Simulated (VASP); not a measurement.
# Na7Fe4O12 (a cell with a defect) in VASP: further runs

Runs on Na7Fe4O12 (a cell with a defect). Level: PBEsol. Tasks: single point.

Program: VASP 6.6.1. These are calculated values, not measurements. Logs are shortened: lines on timing, memory, paths and dates and some standing lists are left out, and cuts for length are marked.

## 1. The cell of the first run

The cell holds a defect, 23 atoms: a = 7.186 Å, b = 7.186 Å, c = 5.349 Å, α = 83.28°, β = 83.28°, γ = 80.50°.

## 2. Single point, PBEsol, collinear spin, ferromagnetic start

Contents of INCAR:

```
SYSTEM = Na7Fe4O12
ALGO     = Normal         ! electronic algorithm
EDIFF    = 1E-6           ! SCF threshold, eV
ENCUT    = 520            ! plane-wave cutoff, eV
GGA      = PS             ! functional
ISIF     = 2              ! what is computed and relaxed
ISMEAR   = -1             ! smearing method
ISPIN    = 2              ! spin polarisation
LASPH    = .True.         ! aspherical terms in the spheres
LCHARG   = .False.        ! write CHGCAR
LMAXMIX  = 4              ! l up to which the mixer works
LORBIT   = 11             ! projections on sites
LREAL    = Auto         
LWAVE    = .False.        ! write WAVECAR
MAGMOM   = 0 0 0 0 0 0 0 2.5 2.5 2.5 2.5 0 0 0 0 0 0 0 0 0 0 0 0 ! initial moments
NBANDS   = 98             ! bands
NELECT   = 154.0        
NELM     = 150            ! most SCF steps
PREC     = Accurate       ! precision mode
SIGMA    = 0.05           ! smearing width, eV
```

Contents of KPOINTS:

```
k-points
0
Gamma
  1 1 2
  0 0 0
```

Contents of POSCAR:

```
Na7Fe4O12
1.0
    0.8406060000      4.6435180000      5.4198820000
    0.8406060000     -4.6435180000      5.4198820000
    5.3487960000      0.0000000000      0.0000000000
Na Fe O
7 4 12
Direct
    0.2522686334      0.2662666410      0.8080166335
    0.7314020019      0.3529389487      0.3733917859
    0.3259267462      0.6727112316      0.5544498097
    0.4781672838      0.4765951999      0.0040048130
    0.7686913231      0.7553824482      0.2514312461
    0.1726699638      0.8947517992      0.0167362639
    0.8660321234      0.1430673367     -0.0775417609
    0.4266228142      0.0758973513      0.2425552468
    0.1163538491      0.4375327484      0.2673872032
    0.8615962046      0.5958709506      0.7550193286
    0.5667242722      0.9046361744      0.7444414744
    0.1837938083      0.1436302943      0.2043198759
    0.3846528317      0.3249567133      0.3888347880
    0.1406465548      0.5461580657      0.9356625146
    0.5615289265      0.1219914896      0.9282516359
    0.3573806457      0.9689212922      0.5979668384
    0.9975955905      0.3086136591      0.5804844058
    0.6086019690      0.6692671802      0.6382399938
    0.8197187353      0.8506866351      0.8121542162
    0.6414550822      0.0189098482      0.4009487887
    0.0247074096      0.6359896314      0.4615644536
    0.7852527946      0.4354748891      0.0005513362
    0.4581100252      0.8380805561      0.1181414322
```

Potentials or basis: VASP PAW PBE potentials, release 64 (Na_pv, Fe, O).

Started as:

```sh
$ cat potpaw_PBE.64/Na_pv/POTCAR potpaw_PBE.64/Fe/POTCAR potpaw_PBE.64/O/POTCAR > POTCAR
$ mpirun -np 1 vasp_std > vasp.out
```

OUTCAR:

```text
SYSTEM = Na7Fe4O12
   EDIFF = 1E-6
   ENCUT = 520
   GGA = PS
   ISIF = 2
   ISMEAR = -1
   ISPIN = 2
   LASPH = .True.
   LORBIT = 11
   LREAL = Auto
   NELECT = 154.0
   NELM = 150
   PREC = Accurate

 ion  position               nearest neighbor table
   1  0.252  0.266  0.808-  14 2.19  12 2.23  17 2.27  13 2.35   4 2.76   8 2.87   9 2.87
   2  0.731  0.353  0.373-  22 2.02  17 2.28   9 2.91
   3  0.326  0.673  0.554-  18 2.13  16 2.22  21 2.34  11 2.93
   4  0.478  0.477  0.004-  22 2.18  13 2.30   1 2.76   9 2.85
   5  0.769  0.755  0.251-  20 2.16  21 2.26  18 2.32  19 2.37  10 2.91
   6  0.173  0.895  0.017-  23 2.14  12 2.17   7 2.65   8 2.86
   7  0.866  0.143  0.922-  22 2.16  15 2.21  17 2.26  19 2.33   6 2.65
   8  0.427  0.076  0.243-  12 1.76  20 1.81  15 1.86  23 1.88  13 2.00  16 2.00   6 2.86   1 2.87
                            11 3.03  11 3.06
   9  0.116  0.438  0.267-  21 1.85  14 1.85  17 1.99  13 2.11  12 2.14   4 2.85   1 2.87   2 2.91

  10  0.862  0.596  0.755-  22 1.74  19 1.86  21 1.87  18 1.96  14 2.28  17 2.38  11 2.80   5 2.91

  11  0.567  0.905  0.744-  16 1.75  18 1.81  19 1.86  15 1.93  20 1.97  23 2.09  10 2.80   3 2.93
                             8 3.03   8 3.06
  12  0.184  0.144  0.204-   8 1.76   9 2.14   6 2.17   1 2.23
  13  0.385  0.325  0.389-   8 2.00   9 2.11   4 2.30   1 2.35
  14  0.141  0.546  0.936-   9 1.85   1 2.19  10 2.28
  15  0.562  0.122  0.928-   8 1.86  11 1.93   7 2.21
  16  0.357  0.969  0.598-  11 1.75   8 2.00   3 2.22
  17  0.998  0.309  0.580-   9 1.99   7 2.26   1 2.27   2 2.28  10 2.38
  18  0.609  0.669  0.638-  11 1.81  10 1.96   3 2.13   5 2.32
  19  0.820  0.851  0.812-  10 1.86  11 1.86   7 2.33   5 2.37
  20  0.641  0.019  0.401-   8 1.81  11 1.97   5 2.16
  21  0.025  0.636  0.462-   9 1.85  10 1.87   5 2.26   3 2.34
  22  0.785  0.435  0.001-  10 1.74   2 2.02   7 2.16   4 2.18
  23  0.458  0.838  0.118-   8 1.88  11 2.09   6 2.14

  LATTYP: Found a base centered monoclinic cell.
 ALAT       =    10.9693644923
 B/A-ratio  =     0.8466339145
 C/A-ratio  =     0.4876122043
 COS(beta)  =    -0.1532643027

  Lattice vectors:

 A1 = (  -0.8406060000,  -4.6435180000,  -5.4198820000)
 A2 = (  -0.8406060000,   4.6435180000,  -5.4198820000)
 A3 = (   5.3487960000,   0.0000000000,   0.0000000000)

Analysis of symmetry for initial positions (statically):
=====================================================================
 Subroutine PRICEL returns:
 Original cell was already a primitive cell.

 Routine SETGRP: Setting up the symmetry group for a
 base centered monoclinic supercell.

 Subroutine GETGRP returns: Found  1 space group operations
 (whereof  1 operations were pure point group operations)
 out of a pool of  4 trial point group operations.

The static configuration has the point symmetry C_1 .

Analysis of symmetry for dynamics (positions and initial velocities):
=====================================================================
 Subroutine PRICEL returns:
 Original cell was already a primitive cell.

 Routine SETGRP: Setting up the symmetry group for a
 base centered monoclinic supercell.

 Subroutine GETGRP returns: Found  1 space group operations
 (whereof  1 operations were pure point group operations)
 out of a pool of  4 trial point group operations.

The dynamic configuration has the point symmetry C_1 .

Analysis of structural, dynamic, and magnetic symmetry:
=====================================================================
 Subroutine PRICEL returns:
 Original cell was already a primitive cell.

 Routine SETGRP: Setting up the symmetry group for a
 base centered monoclinic supercell.

 Subroutine GETGRP returns: Found  1 space group operations
 (whereof  1 operations were pure point group operations)
 out of a pool of  4 trial point group operations.

The overall configuration has the point symmetry C_1 .

 Subroutine INISYM returns: Found  1 space group operations
 (whereof  1 operations are pure point group operations),
 and found     1 'primitive' translations

----------------------------------------------------------------------------------------

                                     Primitive cell

  volume of cell :     269.2297

  direct lattice vectors                    reciprocal lattice vectors
     0.840606000  4.643518000  5.419882000     0.000000000  0.107676981  0.092252931
     0.840606000 -4.643518000  5.419882000     0.000000000 -0.107676981  0.092252931
[... 82 lines left out ...]
 Following reciprocal coordinates:
            Coordinates               Weight
  0.000000  0.000000  0.000000      1.000000
  0.000000  0.000000  0.500000      1.000000
   k-points           NKPTS =      2   k-points in BZ     NKDIM =      2   number of bands    NBANDS=     98
   number of dos      NEDOS =    301   number of ions     NIONS =     23
   total plane-waves  NPLWV = 116640
   dimension x,y,z NGX =    54 NGY =   54 NGZ =   40
   dimension x,y,z NGXF=   108 NGYF=  108 NGZF=   80
   ions per type =               7   4  12
   NGX,Y,Z   is equivalent  to a cutoff of  12.49, 12.49, 12.43 a.u.
   NGXF,Y,Z  is equivalent  to a cutoff of  24.98, 24.98, 24.86 a.u.
 SYSTEM =  Na7Fe4O12
   PREC   = accura    normal or accurate (medium, high low for compatibility)
   ISTART =      0    job   : 0-new  1-cont  2-samecut
   ICHARG =      2    charge: 1-file 2-atom 10-const
   ISPIN  =      2    spin polarized calculation?
   LNONCOLLINEAR =      F non collinear calculations
   LSORBIT =      F    spin-orbit coupling
   LASPH  =      T    aspherical Exc in radial PAW
   ENCUT  =  520.0 eV  38.22 Ry    6.18 a.u.  13.36 13.36  9.95*2*pi/ulx,y,z
   NELM   =    150;   NELMIN=  2; NELMDL= -5     # of ELM steps
   EDIFF  = 0.1E-05   stopping-criterion for ELM
   LREAL  =      T    real-space projection
   EDIFFG = 0.1E-04   stopping-criterion for IOM
   NSW    =      0    number of steps for IOM
   IBRION =     -1    ionic relax: 0-MD 1-quasi-New 2-CG
   NFREE  =      0    steps in history (QN), initial steepest desc. (CG)
   ISIF   =      2    stress and relaxation
   ISYM   =      2    0-nonsym 1-usesym 2-fastsym
   POTIM  = 0.5000    time-step for ionic-motion
   TEBEG  =    0.0;   TEEND  =   0.0 temperature during run
   PSTRESS=    0.0 pullay stress
   NELECT =     154.0000    total number of electrons
   NUPDOWN=      -1.0000    fix difference up-down
   EMIN   =  10.00;   EMAX   =-10.00  energy-range for DOS
   EFERMI =   0.00;   METHOD = LEGACY
   ISMEAR =    -1;   SIGMA  =   0.05  broadening in eV -4-tet -1-fermi 0-gaus
   EFERMI_NEDOS =   21; number of points for ismear=-14 and -15
   IALGO  =     38    algorithm
   IMIX   =      4    mixing-type and parameters
     AMIX     =   0.40;   BMIX     =  1.00
     AMIX_MAG =   1.60;   BMIX_MAG =  1.00
  volume/ion in A,a.u.               =      11.71        78.99
  Fermi-wavevector in a.u.,A,eV,Ry     =   1.358962  2.568066 25.126947  1.846779
  Thomas-Fermi vector in A             =   2.485751
   LORBIT       =     11    0 simple, 1 ext, 2 COOP (PROOUT), +10 PAW based schemes
   GGA     = PS    functional components
   LHFCALC =     F    Hartree Fock is set to
   AEXX    =    0.0000 exact exchange contribution
   IVDW    =     0    specifies the selected vdW correction
   LEPSILON=     F    determine dielectric tensor
   LRPA    =     F    only Hartree local field effects (RPA)
 spin polarized calculation
  energy-cutoff  :      520.00
  volume of cell :      269.23
 maximum number of plane-waves:      7274
 NGX is ok and might be reduce to    54
   NGX = 27   NGY = 27   NGZ = 19

 number of electron     153.9999963 magnetization       9.8754859

 number of electron     153.9999963 magnetization      10.1273713

 Free energy of the ion-electron system (eV)
  ---------------------------------------------------
  ext. energy  EPLUGINS =         0.00000000
  ---------------------------------------------------
  free energy    TOTEN  =      -133.72781112 eV

  energy without entropy =     -133.65705815  energy(sigma->0) =     -133.69243463

 E-fermi :   2.6290     XC(G=0): -10.2686

 val. band max:        2.4949939207   @ k =   0.0000   0.0000   0.5000
 cond. band min:       2.6466754185   @ k =   0.0000   0.0000   0.0000
 fundamental gap:      0.1516814978
 Fermi energy:         2.6289808024

 spin component 1

 k-point     1 :       0.0000    0.0000    0.0000
  band No.  band energies     occupation
      1     -21.1597      1.00000
      2     -21.0923      1.00000
      3     -21.0559      1.00000
      4     -20.6996      1.00000
      5     -20.6388      1.00000
      6     -20.5943      1.00000
[... 173 lines left out ...]
     88       4.2797      0.00000
     89       4.6312      0.00000
 Fermi energy:         2.6289808024

 spin component 2

 k-point     1 :       0.0000    0.0000    0.0000
  band No.  band energies     occupation
      1     -21.1548      1.00000
      2     -21.0884      1.00000
      3     -21.0490      1.00000
      4     -20.6918      1.00000
      5     -20.6352      1.00000
      6     -20.5923      1.00000
[... 173 lines left out ...]
     88       5.2179      0.00000
     89       5.5041      0.00000
 [bands above 89 left out]

------------------------ aborting loop because EDIFF is reached ----------------------------------------

  FORCE on cell =-STRESS in cart. coord.  units (eV):
  Direction    XX          YY          ZZ          XY          YZ          ZX
  --------------------------------------------------------------------------------------
  -------------------------------------------------------------------------------------
  Total       -1.8934943      5.2835454      9.8654260      3.0782571      3.1931635      1.9587345
  in kB      -11.2681232     31.4422079     58.7088306     18.3186081     19.0024128     11.6563656
  external PRESSURE =      26.2943051 kB  Pullay stress =       0.0000000 kB

 VOLUME and BASIS-vectors are now :
 -----------------------------------------------------------------------------
  energy-cutoff  :      520.00
  volume of cell :      269.23
      direct lattice vectors                 reciprocal lattice vectors
     0.840606000  4.643518000  5.419882000     0.000000000  0.107676981  0.092252931
     0.840606000 -4.643518000  5.419882000     0.000000000 -0.107676981  0.092252931
     5.348796000  0.000000000  0.000000000     0.186957962  0.000000000 -0.028996569

 POSITION                                       TOTAL-FORCE (eV/Angst)
 -----------------------------------------------------------------------------------
      4.75780     -0.06500      2.81040        -1.461589      0.380962     -0.070388
      2.90870      1.75740      5.87700         1.564068      0.197605     -1.314830
      3.80510     -1.61030      5.41250        -0.736596     -0.370041     -0.721946
      0.82400      0.00730      5.17470        -0.144658     -0.144584      0.289949
      2.62600      0.06180      8.26030        -0.450831     -0.164786     -0.171877
      0.98680     -3.35300      5.78530        -0.418636      0.440854     -1.053788
[... 15 lines left out ...]
      1.02910      1.62420      6.61620         0.142297     -0.865815      0.966802
      1.72150     -1.76440      7.02520        -1.014403      0.483673     -0.307567
 -----------------------------------------------------------------------------------
    total drift:                                0.000373     -0.002883     -0.001553

  FREE ENERGIE OF THE ION-ELECTRON SYSTEM (eV)
  ---------------------------------------------------
  free  energy   TOTEN  =      -133.7278111163 eV

  energy  without entropy=     -133.6570581526  energy(sigma->0) =     -133.69243463

 total charge

# of ion       s       p       d       tot
------------------------------------------
    1        0.079   6.025   0.000   6.104
    2        0.073   6.015   0.000   6.088
    3        0.065   6.010   0.000   6.075
    4        0.069   6.013   0.000   6.082
    5        0.073   6.017   0.000   6.090
    6        0.070   6.007   0.000   6.077
[... 15 lines left out ...]
   22        1.567   3.444   0.000   5.011
   23        1.560   3.394   0.000   4.954
--------------------------------------------------
tot         21.107  85.725  24.651 131.483

 magnetization (x)

# of ion       s       p       d       tot
------------------------------------------
    1        0.004   0.002   0.000   0.006
    2        0.004   0.002   0.000   0.005
    3        0.004   0.001   0.000   0.005
    4        0.004  -0.000   0.000   0.004
    5        0.005   0.002   0.000   0.007
    6        0.003   0.002   0.000   0.005
[... 15 lines left out ...]
   22        0.004   0.157   0.000   0.161
   23        0.001   0.028   0.000   0.029
--------------------------------------------------
tot          0.120   1.349   8.072   9.541
```

Run time: 11 min. Hardware: 1 thread of AMD EPYC 7R13, shared host; peak memory 0.42 GiB.

Results:

* Free energy: -133.7278 eV
* Largest force: 3.549 eV/Å
* Net moment: 10.13 μB per cell
* Site moments: Na +0.01, +0.00; Fe +1.80, +2.88, +1.76; O +0.14, +0.20, +0.12, +0.07, +0.17, +0.01, +0.05, +0.09, +0.13, +0.16, +0.03 μB
* Valence electrons inside the program's atomic spheres: Na 6.10, 6.09, 6.08; Fe 7.52, 7.05, 7.30, 7.49; O 4.97, 4.92, 4.94, 4.96, 4.98, 4.90, 4.99, 5.01, 4.95

Forces on the atoms (eV/Å):
```
Na  -1.462  0.381 -0.070
Na   1.564  0.198 -1.315
Na  -0.737 -0.370 -0.722
Na  -0.145 -0.145  0.290
Na  -0.451 -0.165 -0.172
Na  -0.419  0.441 -1.054
Na  -0.402 -0.150 -0.176
Fe   2.311  1.097  0.521
Fe   2.341  1.679 -2.072
Fe  -0.487  1.681  0.337
Fe   0.618 -0.985  1.950
O   -1.386 -1.577 -0.090
O   -1.150 -0.780  0.750
O    1.124 -0.382  0.196
O   -0.233 -1.313 -0.266
O    0.392 -1.310 -1.171
O   -0.896 -1.325  0.775
O    0.373  2.186  0.020
O    0.446  1.191 -0.349
O    0.759  0.591  1.097
O   -1.291 -0.560  0.862
O    0.142 -0.866  0.967
O   -1.014  0.484 -0.308
```

Levels at points of the mesh, in eV from the Fermi level:
Spin up:
```csv
k point,band 78,band 79,band 80,band 81,band 82,band 83,band 84,band 85,band 86,band 87
"(0.00, 0.00, 0.00)",-1.07,-0.97,-0.75,-0.61,-0.51,0.22,0.35,0.64,1.12,1.34
"(0.00, 0.00, 0.50)",-1.01,-0.87,-0.79,-0.74,-0.58,0.10,0.48,0.50,0.83,0.88
```
Spin down:
```tsv
k point	band 68	band 69	band 70	band 71	band 72	band 73	band 74	band 75
(0.00, 0.00, 0.00)	-1.49	-1.16	-0.41	-0.18	0.02	0.09	0.17	0.32
(0.00, 0.00, 0.50)	-1.52	-1.09	-0.39	-0.22	-0.13	0.02	0.24	0.27
```

Caveat: the k points lie up to 0.89 Å⁻¹ apart; the cell carries a net charge on a neutralising background, which shifts energy and pressure; the cell is charged against a uniform background, so pressure and absolute levels hang on convention; the PAW data sets were made with another functional, which shifts forces and pressure a little; semilocal functionals often make such compounds metallic where correlation or magnetic order opens a gap, which also shifts bond lengths; only a ferromagnetic start was run, and an antiferromagnetic order may lie lower in energy.

(Continued in part 2 of 2.)
